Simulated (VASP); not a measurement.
# CaP2Ru2 (I4/mmm) in VASP: a series of runs

The runs below take CaP2Ru2 through single point, with PBEsol.

Everything below comes from runs of VASP 6.6.1. Logs are shortened: lines on timing, memory, paths and dates and some standing lists are left out, and cuts for length are marked.

## 1. The cell of the first run

Symmetry: I4/mmm, No. 139, tetragonal system. The conventional cell has a = 4.152 Å, b = 4.152 Å, c = 10.185 Å, α = 90.00°, β = 90.00°, γ = 90.00°. Within 4.3 Å of Ca (site symmetry 4/mmm) lie 10 P at 3.24 to 3.71 Å and 8 Ru at 3.29 Å and 4 Ca at 4.15 Å. P (site symmetry 4mm) has 4 Ru at 2.38 Å and 1 P at 2.76 Å within 3.1 Å. Within 3.1 Å of Ru (site symmetry -4m2) lie 4 P at 2.38 Å and 4 Ru at 2.94 Å.

## 2. Single point, PBEsol

Contents of INCAR:

```
SYSTEM = CaP2Ru2
ALGO = Normal
EDIFF = 1E-6
ENCUT = 520
GGA = PS
ISIF = 2
ISMEAR = 1
LASPH = .True.
LCHARG = .False.
LREAL = .False.
LWAVE = .False.
NBANDS = 32
NELM = 60
PREC = Accurate
SIGMA = 0.15
```

Contents of KPOINTS:

```
k-points
0
Gamma
  9 9 9
  0 0 0
```

Contents of POSCAR:

```
CaP2Ru2
1.0
   -2.0758745478      2.0758745478      5.0926548103
    2.0758745478     -2.0758745478      5.0926548103
    2.0758745478      2.0758745478     -5.0926548103
Ca P Ru
1 2 2
Direct
    0.0000000000      0.0000000000      0.0000000000
    0.6357110000      0.6357110000      0.0000000000
    0.3642890000      0.3642890000      0.0000000000
    0.7500000000      0.2500000000      0.5000000000
    0.2500000000      0.7500000000      0.5000000000
```

Potentials or basis: VASP PAW PBE potentials, release 64 (Ca_sv, P, Ru_pv).

The run is started by

```
> cat potpaw_PBE.64/Ca_sv/POTCAR potpaw_PBE.64/P/POTCAR potpaw_PBE.64/Ru_pv/POTCAR > POTCAR
> mpirun -np 1 vasp_std > vasp.out
```

OUTCAR:

```text
SYSTEM = CaP2Ru2
   EDIFF = 1E-6
   ENCUT = 520
   GGA = PS
   ISIF = 2
   ISMEAR = 1
   LASPH = .True.
   LREAL = .False.
   NELM = 60
   PREC = Accurate

 ion  position               nearest neighbor table
   1  0.000  0.000  0.000-
   2  0.636  0.636  0.000-   5 2.38   4 2.38   4 2.38   5 2.38   3 2.76
   3  0.364  0.364  0.000-   4 2.38   5 2.38   5 2.38   4 2.38   2 2.76
   4  0.750  0.250  0.500-   3 2.38   2 2.38   3 2.38   2 2.38   5 2.94   5 2.94   5 2.94   5 2.94

   5  0.250  0.750  0.500-   3 2.38   2 2.38   3 2.38   2 2.38   4 2.94   4 2.94   4 2.94   4 2.94

  LATTYP: Found a body centered tetragonal cell.
 ALAT       =     4.1517490956
 C/A-ratio  =     2.4532575033

  Lattice vectors:

 A1 = (  -2.0758745478,   2.0758745478,   5.0926548103)
 A2 = (   2.0758745478,  -2.0758745478,   5.0926548103)
 A3 = (   2.0758745478,   2.0758745478,  -5.0926548103)

Analysis of symmetry for initial positions (statically):
=====================================================================
 Subroutine PRICEL returns:
 Original cell was already a primitive cell.

 Routine SETGRP: Setting up the symmetry group for a
 body centered tetragonal supercell.

 Subroutine GETGRP returns: Found 16 space group operations
 (whereof 16 operations were pure point group operations)
 out of a pool of 16 trial point group operations.

The static configuration has the point symmetry D_4h.

Analysis of symmetry for dynamics (positions and initial velocities):
=====================================================================
 Subroutine PRICEL returns:
 Original cell was already a primitive cell.

 Routine SETGRP: Setting up the symmetry group for a
 body centered tetragonal supercell.

 Subroutine GETGRP returns: Found 16 space group operations
 (whereof 16 operations were pure point group operations)
 out of a pool of 16 trial point group operations.

The dynamic configuration has the point symmetry D_4h.

 Subroutine INISYM returns: Found 16 space group operations
 (whereof 16 operations are pure point group operations),
 and found     1 'primitive' translations

----------------------------------------------------------------------------------------

                                     Primitive cell

  volume of cell :      87.7822

  direct lattice vectors                    reciprocal lattice vectors
    -2.075874548  2.075874548  5.092654810     0.000000000  0.240862339  0.098180619
     2.075874548 -2.075874548  5.092654810     0.240862339  0.000000000  0.098180619
     2.075874548  2.075874548 -5.092654810     0.240862339  0.240862339  0.000000000

  length of vectors
     5.878234709  5.878234709  5.878234709     0.260104019  0.260104019  0.340630787

  position of ions in fractional coordinates (direct lattice)
     0.000000000  0.000000000  0.000000000
     0.635711000  0.635711000  0.000000000
     0.364289000  0.364289000  0.000000000
     0.750000000  0.250000000  0.500000000
     0.250000000  0.750000000  0.500000000

  ion indices of the primitive-cell ions
   primitive index   ion index
                 1           1
                 2           2
                 3           3
                 4           4
                 5           5

----------------------------------------------------------------------------------------

 KPOINTS: k-points

Automatic generation of k-mesh.
 Grid dimensions read from file:
 generate k-points for:    9    9    9

 Generating k-lattice:

  Cartesian coordinates                     Fractional coordinates (reciprocal lattice)
     0.000000000  0.026762482  0.010908958     0.111111111  0.000000000  0.000000000
     0.026762482  0.000000000  0.010908958     0.000000000  0.111111111  0.000000000
     0.026762482  0.026762482  0.000000000     0.000000000  0.000000000  0.111111111

  Length of vectors
     0.028900447  0.028900447  0.037847865

  Shift w.r.t. Gamma in fractional coordinates (k-lattice)
     0.000000000  0.000000000  0.000000000

 Subroutine IBZKPT returns following result:
 ===========================================

 Found     75 irreducible k-points:

 Following reciprocal coordinates:
            Coordinates               Weight
  0.000000  0.000000  0.000000      1.000000
  0.111111  0.000000 -0.000000      8.000000
  0.222222  0.000000  0.000000      8.000000
  0.333333  0.000000 -0.000000      8.000000
  0.444444  0.000000  0.000000      8.000000
  0.111111  0.111111 -0.000000      8.000000
[... 16 lines left out ...]
 -0.333333  0.333333  0.000000      4.000000
  0.444444  0.444444  0.000000      8.000000
 [... further k-points ...]
   k-points           NKPTS =     75   k-points in BZ     NKDIM =     75   number of bands    NBANDS=     32
   number of dos      NEDOS =    301   number of ions     NIONS =      5
   total plane-waves  NPLWV = 110592
   dimension x,y,z NGX =    48 NGY =   48 NGZ =   48
   dimension x,y,z NGXF=    96 NGYF=   96 NGZF=   96
   ions per type =               1   2   2
   NGX,Y,Z   is equivalent  to a cutoff of  13.58, 13.58, 13.58 a.u.
   NGXF,Y,Z  is equivalent  to a cutoff of  27.15, 27.15, 27.15 a.u.
 SYSTEM =  CaP2Ru2
   PREC   = accura    normal or accurate (medium, high low for compatibility)
   ISTART =      0    job   : 0-new  1-cont  2-samecut
   ICHARG =      2    charge: 1-file 2-atom 10-const
   ISPIN  =      1    spin polarized calculation?
   LNONCOLLINEAR =      F non collinear calculations
   LSORBIT =      F    spin-orbit coupling
   LASPH  =      T    aspherical Exc in radial PAW
   ENCUT  =  520.0 eV  38.22 Ry    6.18 a.u.  10.93 10.93 10.93*2*pi/ulx,y,z
   NELM   =     60;   NELMIN=  2; NELMDL= -5     # of ELM steps
   EDIFF  = 0.1E-05   stopping-criterion for ELM
   LREAL  =      F    real-space projection
   EDIFFG = 0.1E-04   stopping-criterion for IOM
   NSW    =      0    number of steps for IOM
   IBRION =     -1    ionic relax: 0-MD 1-quasi-New 2-CG
   NFREE  =      0    steps in history (QN), initial steepest desc. (CG)
   ISIF   =      2    stress and relaxation
   ISYM   =      2    0-nonsym 1-usesym 2-fastsym
   POTIM  = 0.5000    time-step for ionic-motion
   TEBEG  =    0.0;   TEEND  =   0.0 temperature during run
   PSTRESS=    0.0 pullay stress
   NELECT =      48.0000    total number of electrons
   NUPDOWN=      -1.0000    fix difference up-down
   EMIN   =  10.00;   EMAX   =-10.00  energy-range for DOS
   EFERMI =   0.00;   METHOD = LEGACY
   ISMEAR =     1;   SIGMA  =   0.15  broadening in eV -4-tet -1-fermi 0-gaus
   EFERMI_NEDOS =   21; number of points for ismear=-14 and -15
   IALGO  =     38    algorithm
   IMIX   =      4    mixing-type and parameters
     AMIX     =   0.40;   BMIX     =  1.00
     AMIX_MAG =   1.60;   BMIX_MAG =  1.00
  volume/ion in A,a.u.               =      17.56       118.48
  Fermi-wavevector in a.u.,A,eV,Ry     =   1.338710  2.529795 24.383597  1.792144
  Thomas-Fermi vector in A             =   2.467159
   LORBIT       =      0    0 simple, 1 ext, 2 COOP (PROOUT), +10 PAW based schemes
   GGA     = PS    functional components
   LHFCALC =     F    Hartree Fock is set to
   AEXX    =    0.0000 exact exchange contribution
   IVDW    =     0    specifies the selected vdW correction
   LEPSILON=     F    determine dielectric tensor
   LRPA    =     F    only Hartree local field effects (RPA)
 non-spin polarized calculation
 Methfessel and Paxton  Order N= 1 SIGMA  =   0.15
  energy-cutoff  :      520.00
  volume of cell :       87.78
 maximum number of plane-waves:      2380
 NGX is ok and might be reduce to    48
   NGX = 21   NGY = 21   NGZ = 21

 number of electron      47.9999998 magnetization

 Free energy of the ion-electron system (eV)
  ---------------------------------------------------
  ext. energy  EPLUGINS =         0.00000000
  ---------------------------------------------------
  free energy    TOTEN  =       -38.50807715 eV

  energy without entropy =      -38.50891813  energy(sigma->0) =      -38.50835747

 E-fermi :   7.9854     XC(G=0): -11.3633

 val. band max:        7.9828835408   @ k =  -0.4444   0.2222  -0.0000
 cond. band min:       8.0423087966   @ k =  -0.3333  -0.3333   0.1111
 fundamental gap:      0.0594252558
 Fermi energy:         7.9854257813

 k-point     1 :       0.0000    0.0000    0.0000
  band No.  band energies     occupation
      1     -34.7744      2.00000
      2     -34.7744      2.00000
      3     -34.5526      2.00000
      4     -34.5526      2.00000
      5     -34.4441      2.00000
      6     -34.3891      2.00000
[... 24 lines left out ...]
     31      12.1010      0.00000
     32      13.1829      0.00000

 k-point     2 :       0.1111    0.0000   -0.0000
  band No.  band energies     occupation
      1     -34.7685      2.00000
      2     -34.7678      2.00000
      3     -34.5602      2.00000
      4     -34.5594      2.00000
      5     -34.4425      2.00000
      6     -34.3906      2.00000
[... 24 lines left out ...]
     31      12.3201      0.00000
     32      12.6108      0.00000

 k-point     3 :       0.2222    0.0000    0.0000
  band No.  band energies     occupation
      1     -34.7514      2.00000
      2     -34.7487      2.00000
      3     -34.5817      2.00000
      4     -34.5789      2.00000
      5     -34.4376      2.00000
      6     -34.3953      2.00000
[... 24 lines left out ...]
     31      12.4094      0.00000
     32      12.5054      0.00000

 k-point     4 :       0.3333    0.0000   -0.0000
  band No.  band energies     occupation
      1     -34.7243      2.00000
      2     -34.7195      2.00000
      3     -34.6136      2.00000
      4     -34.6086      2.00000
      5     -34.4301      2.00000
      6     -34.4024      2.00000
[... 24 lines left out ...]
     31      12.1789      0.00000
     32      12.2711      0.00000

 k-point     5 :       0.4444    0.0000    0.0000
  band No.  band energies     occupation
      1     -34.6897      2.00000
      2     -34.6834      2.00000
      3     -34.6513      2.00000
      4     -34.6449      2.00000
      5     -34.4210      2.00000
      6     -34.4114      2.00000
[... 584 lines left out ...]
     31      12.4802      0.00000
     32      12.7305      0.00000

 k-point    22 :      -0.4444    0.3333    0.0000
  band No.  band energies     occupation
      1     -34.7975      2.00000
      2     -34.7790      2.00000
      3     -34.5588      2.00000
      4     -34.5393      2.00000
      5     -34.4178      2.00000
      6     -34.4132      2.00000
[... 24 lines left out ...]
     31      12.6171      0.00000
     32      12.7464      0.00000

 k-point    23 :      -0.3333    0.3333    0.0000
  band No.  band energies     occupation
      1     -34.8005      2.00000
      2     -34.7462      2.00000
      3     -34.5911      2.00000
      4     -34.5349      2.00000
      5     -34.4224      2.00000
      6     -34.4088      2.00000
[... 24 lines left out ...]
     31      12.4912      0.00000
     32      12.5393      0.00000

 k-point    24 :       0.4444    0.4444    0.0000
  band No.  band energies     occupation
      1     -34.8085      2.00000
      2     -34.8015      2.00000
      3     -34.5365      2.00000
      4     -34.5297      2.00000
      5     -34.4163      2.00000
      6     -34.4144      2.00000
[... 24 lines left out ...]
     31      12.6445      0.00000
     32      12.9165      0.00000

 [... further k-points ...]

------------------------ aborting loop because EDIFF is reached ----------------------------------------

  FORCE on cell =-STRESS in cart. coord.  units (eV):
  Direction    XX          YY          ZZ          XY          YZ          ZX
  --------------------------------------------------------------------------------------
  -------------------------------------------------------------------------------------
  Total       -7.6723518     -7.6723518     -5.6875114      0.0000000     -0.0000000      0.0000000
  in kB     -140.0337275   -140.0337275   -103.8069483      0.0000000     -0.0000000      0.0000000
  external PRESSURE =    -127.9581344 kB  Pullay stress =       0.0000000 kB

 VOLUME and BASIS-vectors are now :
 -----------------------------------------------------------------------------
  energy-cutoff  :      520.00
  volume of cell :       87.78
      direct lattice vectors                 reciprocal lattice vectors
    -2.075874548  2.075874548  5.092654810     0.000000000  0.240862339  0.098180619
     2.075874548 -2.075874548  5.092654810     0.240862339  0.000000000  0.098180619
     2.075874548  2.075874548 -5.092654810     0.240862339  0.240862339  0.000000000

 POSITION                                       TOTAL-FORCE (eV/Angst)
 -----------------------------------------------------------------------------------
      0.00000      0.00000      0.00000        -0.000000     -0.000000     -0.000000
      0.00000      0.00000      6.47491         0.000000      0.000000      0.781411
      0.00000      0.00000      3.71040         0.000000      0.000000     -0.781411
      0.00000      2.07587      2.54633        -0.000000     -0.000000     -0.000000
      2.07587      0.00000      2.54633        -0.000000     -0.000000     -0.000000
 -----------------------------------------------------------------------------------
    total drift:                                0.000000     -0.000000      0.000000

  FREE ENERGIE OF THE ION-ELECTRON SYSTEM (eV)
  ---------------------------------------------------
  free  energy   TOTEN  =       -38.5080771468 eV

  energy  without entropy=      -38.5089181315  energy(sigma->0) =      -38.50835747
```

It took 8.7 min on 1 thread of Intel Xeon 8259CL, shared host; peak memory 0.45 GiB.

Results:

- Free energy: -38.5081 eV
- Pressure: -12.8 GPa
- Largest force: 0.781 eV/Å
- Band gap on the k mesh: zero (bands 24 and 25 overlap by 1.72 eV)

Forces in eV/Å, atoms in the order of the input:
```
Ca   0.000  0.000  0.000
P    0.000  0.000  0.781
P    0.000  0.000 -0.781
Ru   0.000  0.000  0.000
Ru   0.000  0.000  0.000
```

Stress tensor (GPa, compression positive):
```
-14.00   0.00   0.00
  0.00 -14.00   0.00
  0.00   0.00 -10.38
```

Caveat: the cell stands under tension; the PAW data sets were made with another functional, which shifts forces and pressure a little.

[end of part 1 of 2]
